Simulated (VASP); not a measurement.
# CaMg (Pmmn) in VASP: notebook

CaMg is run at these levels: PBEsol; tasks: single point.

Program: VASP 6.6.1. These are calculated values, not measurements. Logs are shortened: lines on timing, memory, paths and dates and some standing lists are left out, and cuts for length are marked.

## Step 1: The cell of the first run

Symmetry: Pmmn, No. 59, orthorhombic system. The conventional cell has a = 3.539 Å, b = 5.567 Å, c = 5.739 Å, α = 90.00°, β = 90.00°, γ = 90.00°. Ca (site symmetry mm2) has 6 Mg at 3.33 to 3.41 Å and 6 Ca at 3.47 to 3.54 Å within 4.4 Å. Within 4.4 Å of Mg (site symmetry mm2) lie 6 Ca at 3.33 to 3.41 Å and 6 Mg at 3.44 to 3.54 Å.

## Step 2: Single point, PBEsol

File INCAR:

```
PREC = Accurate
ENCUT = 520
EDIFF = 1E-6
ISMEAR = 1
SIGMA = 0.05
LREAL = False
LASPH = True
NELM = 100
ALGO = Normal
ISIF = 2
LWAVE = False
LCHARG = False
GGA = PS
NBANDS = 20
```

File KPOINTS:

```
Automatic mesh
0
Gamma
  6 4 4
```

File POSCAR:

```
CaMg
1.0
    3.5385977242      0.0000000000      0.0000000000
    0.0000000000      5.5672178118      0.0000000000
    0.0000000000      0.0000000000      5.7394501900
Ca Mg
2 2
Direct
    0.0000000000      0.0000000000      0.0932200000
    0.5000000000      0.5000000000      0.9067800000
    0.5000000000      0.0000000000      0.5849700000
    0.0000000000      0.5000000000      0.4150300000
```

Potentials or basis: VASP PAW PBE potentials, release 64 (Ca_sv, Mg).

On the command line:

```sh
> cat potpaw_PBE.64/Ca_sv/POTCAR potpaw_PBE.64/Mg/POTCAR > POTCAR
> mpirun -np 1 vasp_std > vasp.out
```

OUTCAR:

```text
PREC = Accurate
   ENCUT = 520
   EDIFF = 1E-6
   ISMEAR = 1
   LREAL = False
   LASPH = True
   NELM = 100
   ISIF = 2
   GGA = PS

 ion  position               nearest neighbor table
   1  0.000  0.000  0.093-   3 3.33   3 3.33   4 3.34   4 3.34   3 3.41   3 3.41
   2  0.500  0.500  0.907-   4 3.33   4 3.33   3 3.34   3 3.34   4 3.41   4 3.41
   3  0.500  0.000  0.585-   1 3.33   1 3.33   2 3.34   2 3.34   1 3.41   1 3.41   4 3.44   4 3.44
                             4 3.44   4 3.44
   4  0.000  0.500  0.415-   2 3.33   2 3.33   1 3.34   1 3.34   2 3.41   2 3.41   3 3.44   3 3.44
                             3 3.44   3 3.44

  LATTYP: Found a simple orthorhombic cell.
 ALAT       =     3.5385977242
 B/A-ratio  =     1.5732836128
 C/A-ratio  =     1.6219561073

  Lattice vectors:

 A1 = (   3.5385977242,   0.0000000000,   0.0000000000)
 A2 = (   0.0000000000,   5.5672178118,   0.0000000000)
 A3 = (   0.0000000000,   0.0000000000,   5.7394501900)

Analysis of symmetry for initial positions (statically):
=====================================================================
 Subroutine PRICEL returns:
 Original cell was already a primitive cell.

 Routine SETGRP: Setting up the symmetry group for a
 simple orthorhombic supercell.

 Subroutine GETGRP returns: Found  8 space group operations
 (whereof  4 operations were pure point group operations)
 out of a pool of  8 trial point group operations.

The static configuration has the point symmetry C_2v.
 The point group associated with its full space group is D_2h.

Analysis of symmetry for dynamics (positions and initial velocities):
=====================================================================
 Subroutine PRICEL returns:
 Original cell was already a primitive cell.

 Routine SETGRP: Setting up the symmetry group for a
 simple orthorhombic supercell.

 Subroutine GETGRP returns: Found  8 space group operations
 (whereof  4 operations were pure point group operations)
 out of a pool of  8 trial point group operations.

The dynamic configuration has the point symmetry C_2v.
 The point group associated with its full space group is D_2h.

 Subroutine INISYM returns: Found  8 space group operations
 (whereof  4 operations are pure point group operations),
 and found     1 'primitive' translations

----------------------------------------------------------------------------------------

                                     Primitive cell

  volume of cell :     113.0680

  direct lattice vectors                    reciprocal lattice vectors
     3.538597724  0.000000000  0.000000000     0.282597819  0.000000000  0.000000000
     0.000000000  5.567217812  0.000000000     0.000000000  0.179622934  0.000000000
     0.000000000  0.000000000  5.739450190     0.000000000  0.000000000  0.174232717

  length of vectors
     3.538597724  5.567217812  5.739450190     0.282597819  0.179622934  0.174232717

  position of ions in fractional coordinates (direct lattice)
     0.000000000  0.000000000  0.093220000
     0.500000000  0.500000000  0.906780000
     0.500000000  0.000000000  0.584970000
     0.000000000  0.500000000  0.415030000

  ion indices of the primitive-cell ions
   primitive index   ion index
                 1           1
                 2           2
                 3           3
                 4           4

----------------------------------------------------------------------------------------

 KPOINTS: Automatic mesh

Automatic generation of k-mesh.
 Grid dimensions read from file:
 generate k-points for:    6    4    4

 Generating k-lattice:

  Cartesian coordinates                     Fractional coordinates (reciprocal lattice)
     0.047099637  0.000000000  0.000000000     0.166666667  0.000000000  0.000000000
     0.000000000  0.044905734  0.000000000     0.000000000  0.250000000  0.000000000
     0.000000000  0.000000000  0.043558179     0.000000000  0.000000000  0.250000000

  Length of vectors
     0.047099637  0.044905734  0.043558179

  Shift w.r.t. Gamma in fractional coordinates (k-lattice)
     0.000000000  0.000000000  0.000000000

 Subroutine IBZKPT returns following result:
 ===========================================

 Found     36 irreducible k-points:

 Following reciprocal coordinates:
            Coordinates               Weight
  0.000000  0.000000  0.000000      1.000000
  0.166667  0.000000  0.000000      2.000000
  0.333333  0.000000  0.000000      2.000000
  0.500000  0.000000  0.000000      1.000000
  0.000000  0.250000  0.000000      2.000000
  0.166667  0.250000  0.000000      4.000000
[... 16 lines left out ...]
  0.333333  0.500000  0.250000      4.000000
  0.500000  0.500000  0.250000      2.000000
 [... further k-points ...]
   k-points           NKPTS =     36   k-points in BZ     NKDIM =     36   number of bands    NBANDS=     20
   number of dos      NEDOS =    301   number of ions     NIONS =      4
   total plane-waves  NPLWV =  56448
   dimension x,y,z NGX =    28 NGY =   42 NGZ =   48
   dimension x,y,z NGXF=    56 NGYF=   84 NGZF=   96
   ions per type =               2   2
   NGX,Y,Z   is equivalent  to a cutoff of  13.15, 12.54, 13.90 a.u.
   NGXF,Y,Z  is equivalent  to a cutoff of  26.31, 25.08, 27.81 a.u.
 SYSTEM =  unknown system
   PREC   = accura    normal or accurate (medium, high low for compatibility)
   ISTART =      0    job   : 0-new  1-cont  2-samecut
   ICHARG =      2    charge: 1-file 2-atom 10-const
   ISPIN  =      1    spin polarized calculation?
   LNONCOLLINEAR =      F non collinear calculations
   LSORBIT =      F    spin-orbit coupling
   LASPH  =      T    aspherical Exc in radial PAW
   ENCUT  =  520.0 eV  38.22 Ry    6.18 a.u.   6.58 10.35 10.67*2*pi/ulx,y,z
   NELM   =    100;   NELMIN=  2; NELMDL= -5     # of ELM steps
   EDIFF  = 0.1E-05   stopping-criterion for ELM
   LREAL  =      F    real-space projection
   EDIFFG = 0.1E-04   stopping-criterion for IOM
   NSW    =      0    number of steps for IOM
   IBRION =     -1    ionic relax: 0-MD 1-quasi-New 2-CG
   NFREE  =      0    steps in history (QN), initial steepest desc. (CG)
   ISIF   =      2    stress and relaxation
   ISYM   =      2    0-nonsym 1-usesym 2-fastsym
   POTIM  = 0.5000    time-step for ionic-motion
   TEBEG  =    0.0;   TEEND  =   0.0 temperature during run
   PSTRESS=    0.0 pullay stress
   NELECT =      24.0000    total number of electrons
   NUPDOWN=      -1.0000    fix difference up-down
   EMIN   =  10.00;   EMAX   =-10.00  energy-range for DOS
   EFERMI =   0.00;   METHOD = LEGACY
   ISMEAR =     1;   SIGMA  =   0.05  broadening in eV -4-tet -1-fermi 0-gaus
   EFERMI_NEDOS =   21; number of points for ismear=-14 and -15
   IALGO  =     38    algorithm
   IMIX   =      4    mixing-type and parameters
     AMIX     =   0.40;   BMIX     =  1.00
     AMIX_MAG =   1.60;   BMIX_MAG =  1.00
  volume/ion in A,a.u.               =      28.27       190.76
  Fermi-wavevector in a.u.,A,eV,Ry     =   0.976559  1.845430 12.975445  0.953668
  Thomas-Fermi vector in A             =   2.107188
   LORBIT       =      0    0 simple, 1 ext, 2 COOP (PROOUT), +10 PAW based schemes
   GGA     = PS    functional components
   LHFCALC =     F    Hartree Fock is set to
   AEXX    =    0.0000 exact exchange contribution
   IVDW    =     0    specifies the selected vdW correction
   LEPSILON=     F    determine dielectric tensor
   LRPA    =     F    only Hartree local field effects (RPA)
 non-spin polarized calculation
 Methfessel and Paxton  Order N= 1 SIGMA  =   0.05
  energy-cutoff  :      520.00
  volume of cell :      113.07
 maximum number of plane-waves:      3065
 NGX is ok and might be reduce to    28
   NGX = 13   NGY = 21   NGZ = 21

 number of electron      23.9999995 magnetization

 Free energy of the ion-electron system (eV)
  ---------------------------------------------------
  ext. energy  EPLUGINS =         0.00000000
  ---------------------------------------------------
  free energy    TOTEN  =        -7.47462963 eV

  energy without entropy =       -7.47373707  energy(sigma->0) =       -7.47433211

 E-fermi :   2.6507     XC(G=0):  -8.5571

 val. band max:        2.6372930425   @ k =   0.3333   0.2500   0.0000
 cond. band min:       2.6529146154   @ k =   0.3333   0.0000   0.2500
 fundamental gap:      0.0156215729
 Fermi energy:         2.6506692693

 k-point     1 :       0.0000    0.0000    0.0000
  band No.  band energies     occupation
      1     -38.4849      2.00000
      2     -38.4395      2.00000
      3     -19.7658      2.00000
      4     -19.5735      2.00000
      5     -19.5697      2.00000
      6     -19.5200      2.00000
[... 12 lines left out ...]
     19       6.3640      0.00000
     20       6.5869      0.00000

 k-point     2 :       0.1667    0.0000    0.0000
  band No.  band energies     occupation
      1     -38.4775      2.00000
      2     -38.4380      2.00000
      3     -19.7400      2.00000
      4     -19.5889      2.00000
      5     -19.5701      2.00000
      6     -19.5458      2.00000
[... 12 lines left out ...]
     19       6.0342      0.00000
     20       6.4160      0.00000

 k-point     3 :       0.3333    0.0000    0.0000
  band No.  band energies     occupation
      1     -38.4602      2.00000
      2     -38.4374      2.00000
      3     -19.6732      2.00000
      4     -19.6697      2.00000
      5     -19.6325      2.00000
      6     -19.5416      2.00000
[... 12 lines left out ...]
     19       5.3616      0.00000
     20       6.2138      0.00000

 k-point     4 :       0.5000    0.0000    0.0000
  band No.  band energies     occupation
      1     -38.4443      2.00000
      2     -38.4443      2.00000
      3     -19.7006      2.00000
      4     -19.7006      2.00000
      5     -19.5911      2.00000
      6     -19.5911      2.00000
[... 12 lines left out ...]
     19       5.3459      0.00000
     20       5.3459      0.00000

 k-point     5 :       0.0000    0.2500    0.0000
  band No.  band energies     occupation
      1     -38.4783      2.00000
      2     -38.4461      2.00000
      3     -19.7372      2.00000
      4     -19.5974      2.00000
      5     -19.5580      2.00000
      6     -19.5070      2.00000
[... 12 lines left out ...]
     19       6.4158      0.00000
     20       6.5683      0.00000

 k-point     6 :       0.1667    0.2500    0.0000
  band No.  band energies     occupation
      1     -38.4717      2.00000
      2     -38.4438      2.00000
      3     -19.7223      2.00000
      4     -19.6022      2.00000
      5     -19.5770      2.00000
      6     -19.5258      2.00000
[... 12 lines left out ...]
     19       6.1354      0.00000
     20       6.6411      0.00000

 k-point     7 :       0.3333    0.2500    0.0000
  band No.  band energies     occupation
      1     -38.4569      2.00000
      2     -38.4407      2.00000
      3     -19.7218      2.00000
      4     -19.6735      2.00000
      5     -19.6056      2.00000
      6     -19.5426      2.00000
[... 12 lines left out ...]
     19       5.6827      0.00000
     20       6.0780      0.00000
[... 277 lines left out ...]
 k-point    20 :       0.5000    0.2500    0.2500
  band No.  band energies     occupation
      1     -38.4443      2.00000
      2     -38.4443      2.00000
      3     -19.7380      2.00000
      4     -19.7380      2.00000
      5     -19.5593      2.00000
      6     -19.5593      2.00000
[... 12 lines left out ...]
     19       5.4964      0.00000
     20       5.4964      0.00000

 k-point    21 :       0.0000    0.5000    0.2500
  band No.  band energies     occupation
      1     -38.4622      2.00000
      2     -38.4622      2.00000
      3     -19.6679      2.00000
      4     -19.6679      2.00000
      5     -19.5201      2.00000
      6     -19.5201      2.00000
[... 12 lines left out ...]
     19       6.5170      0.00000
     20       6.5171      0.00000

 k-point    22 :       0.1667    0.5000    0.2500
  band No.  band energies     occupation
      1     -38.4578      2.00000
      2     -38.4578      2.00000
      3     -19.6700      2.00000
      4     -19.6700      2.00000
      5     -19.5494      2.00000
      6     -19.5494      2.00000
[... 12 lines left out ...]
     19       6.3291      0.00000
     20       6.3293      0.00000

 k-point    23 :       0.3333    0.5000    0.2500
  band No.  band energies     occupation
      1     -38.4488      2.00000
      2     -38.4488      2.00000
      3     -19.7215      2.00000
      4     -19.7215      2.00000
      5     -19.5645      2.00000
      6     -19.5645      2.00000
[... 12 lines left out ...]
     19       5.7946      0.00000
     20       5.7946      0.00000

 k-point    24 :       0.5000    0.5000    0.2500
  band No.  band energies     occupation
      1     -38.4443      2.00000
      2     -38.4443      2.00000
      3     -19.7642      2.00000
      4     -19.7642      2.00000
      5     -19.5469      2.00000
      6     -19.5469      2.00000
[... 12 lines left out ...]
     19       5.3663      0.00000
     20       5.3663      0.00000

 [... further k-points ...]

------------------------ aborting loop because EDIFF is reached ----------------------------------------

  FORCE on cell =-STRESS in cart. coord.  units (eV):
  Direction    XX          YY          ZZ          XY          YZ          ZX
  --------------------------------------------------------------------------------------
  -------------------------------------------------------------------------------------
  Total        2.1609372      1.3758659      1.9612953      0.0000000      0.0000000      0.0000000
  in kB       30.6205528     19.4960663     27.7916199      0.0000000      0.0000000      0.0000000
  external PRESSURE =      25.9694130 kB  Pullay stress =       0.0000000 kB

 VOLUME and BASIS-vectors are now :
 -----------------------------------------------------------------------------
  energy-cutoff  :      520.00
  volume of cell :      113.07
      direct lattice vectors                 reciprocal lattice vectors
     3.538597724  0.000000000  0.000000000     0.282597819  0.000000000  0.000000000
     0.000000000  5.567217812  0.000000000     0.000000000  0.179622934  0.000000000
     0.000000000  0.000000000  5.739450190     0.000000000  0.000000000  0.174232717

 POSITION                                       TOTAL-FORCE (eV/Angst)
 -----------------------------------------------------------------------------------
      0.00000      0.00000      0.53503         0.000000      0.000000      0.037561
      1.76930      2.78361      5.20442         0.000000      0.000000     -0.037561
      1.76930      0.00000      3.35741         0.000000      0.000000     -0.000057
      0.00000      2.78361      2.38204         0.000000      0.000000      0.000057
 -----------------------------------------------------------------------------------
    total drift:                                0.000000      0.000000     -0.000000

  FREE ENERGIE OF THE ION-ELECTRON SYSTEM (eV)
  ---------------------------------------------------
  free  energy   TOTEN  =        -7.4746296276 eV

  energy  without entropy=       -7.4737370707  energy(sigma->0) =       -7.47433211
```

It took 29 s on 1 thread of AMD EPYC 9R45 (Zen 5), shared host; peak memory 0.23 GiB.

Results:

| Property | Result |
| --- | --- |
| Free energy | -7.4746 eV |
| Pressure | 2.6 GPa |
| Largest force | 0.038 eV/Å |
| Band gap on the k mesh | zero (bands 12 and 13 overlap by 0.76 eV) |

Forces in eV/Å, atoms in the order of the input:
```
Ca   0.000  0.000  0.038
Ca   0.000  0.000 -0.038
Mg   0.000  0.000  0.000
Mg   0.000  0.000  0.000
```

Stress tensor (GPa, compression positive):
```
3.06 0.00 0.00
0.00 1.95 0.00
0.00 0.00 2.78
```

Levels at points of the mesh, in eV from the Fermi level:
| k point | band 9 | band 10 | band 11 | band 12 | band 13 | band 14 | band 15 | band 16 |
| --- | --- | --- | --- | --- | --- | --- | --- | --- |
| (0.00, 0.00, 0.00) | -5.53 | -1.70 | -1.05 | -0.72 | -0.51 | 1.15 | 1.19 | 2.17 |
| (0.50, 0.00, 0.00) | -2.52 | -2.52 | -0.31 | -0.31 | 0.64 | 0.64 | 1.74 | 1.74 |
| (0.00, 0.50, 0.00) | -4.27 | -4.27 | -0.44 | -0.44 | 0.19 | 0.19 | 1.82 | 1.82 |
| (0.50, 0.50, 0.00) | -1.66 | -1.66 | -1.27 | -1.27 | 0.32 | 0.32 | 1.28 | 1.28 |
| (0.00, 0.00, 0.50) | -4.67 | -3.74 | -0.98 | -0.53 | 0.17 | 1.21 | 1.57 | 2.05 |
| (0.50, 0.00, 0.50) | -2.17 | -2.17 | -0.81 | -0.81 | 0.62 | 0.62 | 1.61 | 1.61 |
| (0.00, 0.50, 0.50) | -3.60 | -3.60 | -2.38 | -2.38 | 1.47 | 1.47 | 1.83 | 1.83 |
| (0.50, 0.50, 0.50) | -1.47 | -1.47 | -0.80 | -0.80 | -0.02 | -0.02 | 0.35 | 0.35 |

Caveat: the PAW data sets were made with another functional, which shifts forces and pressure a little.

## Step 3: Single point, PBEsol

This run uses another cell than the first one, of 29.55 Å³/atom.

File INCAR:

```
SYSTEM = CaMg
ALGO = Normal
EDIFF = 1E-6
ENCUT = 520
GGA = PS
ISIF = 2
ISMEAR = 1
LASPH = .TRUE.
LCHARG = .FALSE.
LREAL = .FALSE.
LWAVE = .FALSE.
NBANDS = 20
NELM = 60
PREC = Accurate
SIGMA = 0.05
```

File KPOINTS:

```
k-points
0
G
  6 4 4
  0 0 0
```

File POSCAR:

```
CaMg
1.0
    3.5914204032      0.0000000000      0.0000000000
    0.0000000000      5.6503228671      0.0000000000
    0.0000000000      0.0000000000      5.8251262569
Ca Mg
2 2
Direct
    0.0000000000      0.0000000000      0.0932200000
    0.5000000000      0.5000000000      0.9067800000
    0.5000000000      0.0000000000      0.5849700000
    0.0000000000      0.5000000000      0.4150300000
```

Potentials or basis: VASP PAW PBE potentials, release 64 (Ca_sv, Mg).

On the command line:

```sh
> cat potpaw_PBE.64/Ca_sv/POTCAR potpaw_PBE.64/Mg/POTCAR > POTCAR
> mpirun -np 1 vasp_std > vasp.out
```

Run time: 30 s. Hardware: 1 thread of AMD EPYC 9R45 (Zen 5), shared host; peak memory 0.24 GiB.

The run converged. Its results:

| Item | Value |
| --- | --- |
| Free energy | -7.5377 eV |
| Pressure | 1.3 GPa |
| Largest force | 0.033 eV/Å |
| Band gap on the k mesh | zero (bands 12 and 13 overlap by 0.78 eV) |

Forces on the atoms (eV/Å):
```
Ca   0.000  0.000  0.030
Ca   0.000  0.000 -0.030
Mg   0.000  0.000  0.033
Mg   0.000  0.000 -0.033
```

Stress tensor (GPa, compression positive):
```
1.79 0.00 0.00
0.00 0.71 0.00
0.00 0.00 1.42
```

Levels at points of the mesh, in eV from the Fermi level:
| k point | band 10 | band 11 | band 12 | band 13 | band 14 | band 15 |
| --- | --- | --- | --- | --- | --- | --- |
| (0.00, 0.00, 0.00) | -1.68 | -1.06 | -0.72 | -0.53 | 1.16 | 1.18 |
| (0.50, 0.00, 0.00) | -2.50 | -0.27 | -0.27 | 0.65 | 0.65 | 1.66 |
| (0.00, 0.50, 0.00) | -4.19 | -0.42 | -0.42 | 0.15 | 0.15 | 1.80 |
| (0.50, 0.50, 0.00) | -1.62 | -1.31 | -1.31 | 0.35 | 0.35 | 1.27 |
| (0.00, 0.00, 0.50) | -3.69 | -0.93 | -0.50 | 0.09 | 1.11 | 1.56 |
| (0.50, 0.00, 0.50) | -2.13 | -0.83 | -0.83 | 0.64 | 0.64 | 1.58 |
| (0.00, 0.50, 0.50) | -3.54 | -2.37 | -2.37 | 1.46 | 1.46 | 1.81 |
| (0.50, 0.50, 0.50) | -1.46 | -0.78 | -0.78 | -0.03 | -0.03 | 0.28 |

Caveat: the PAW data sets were made with another functional, which shifts forces and pressure a little.
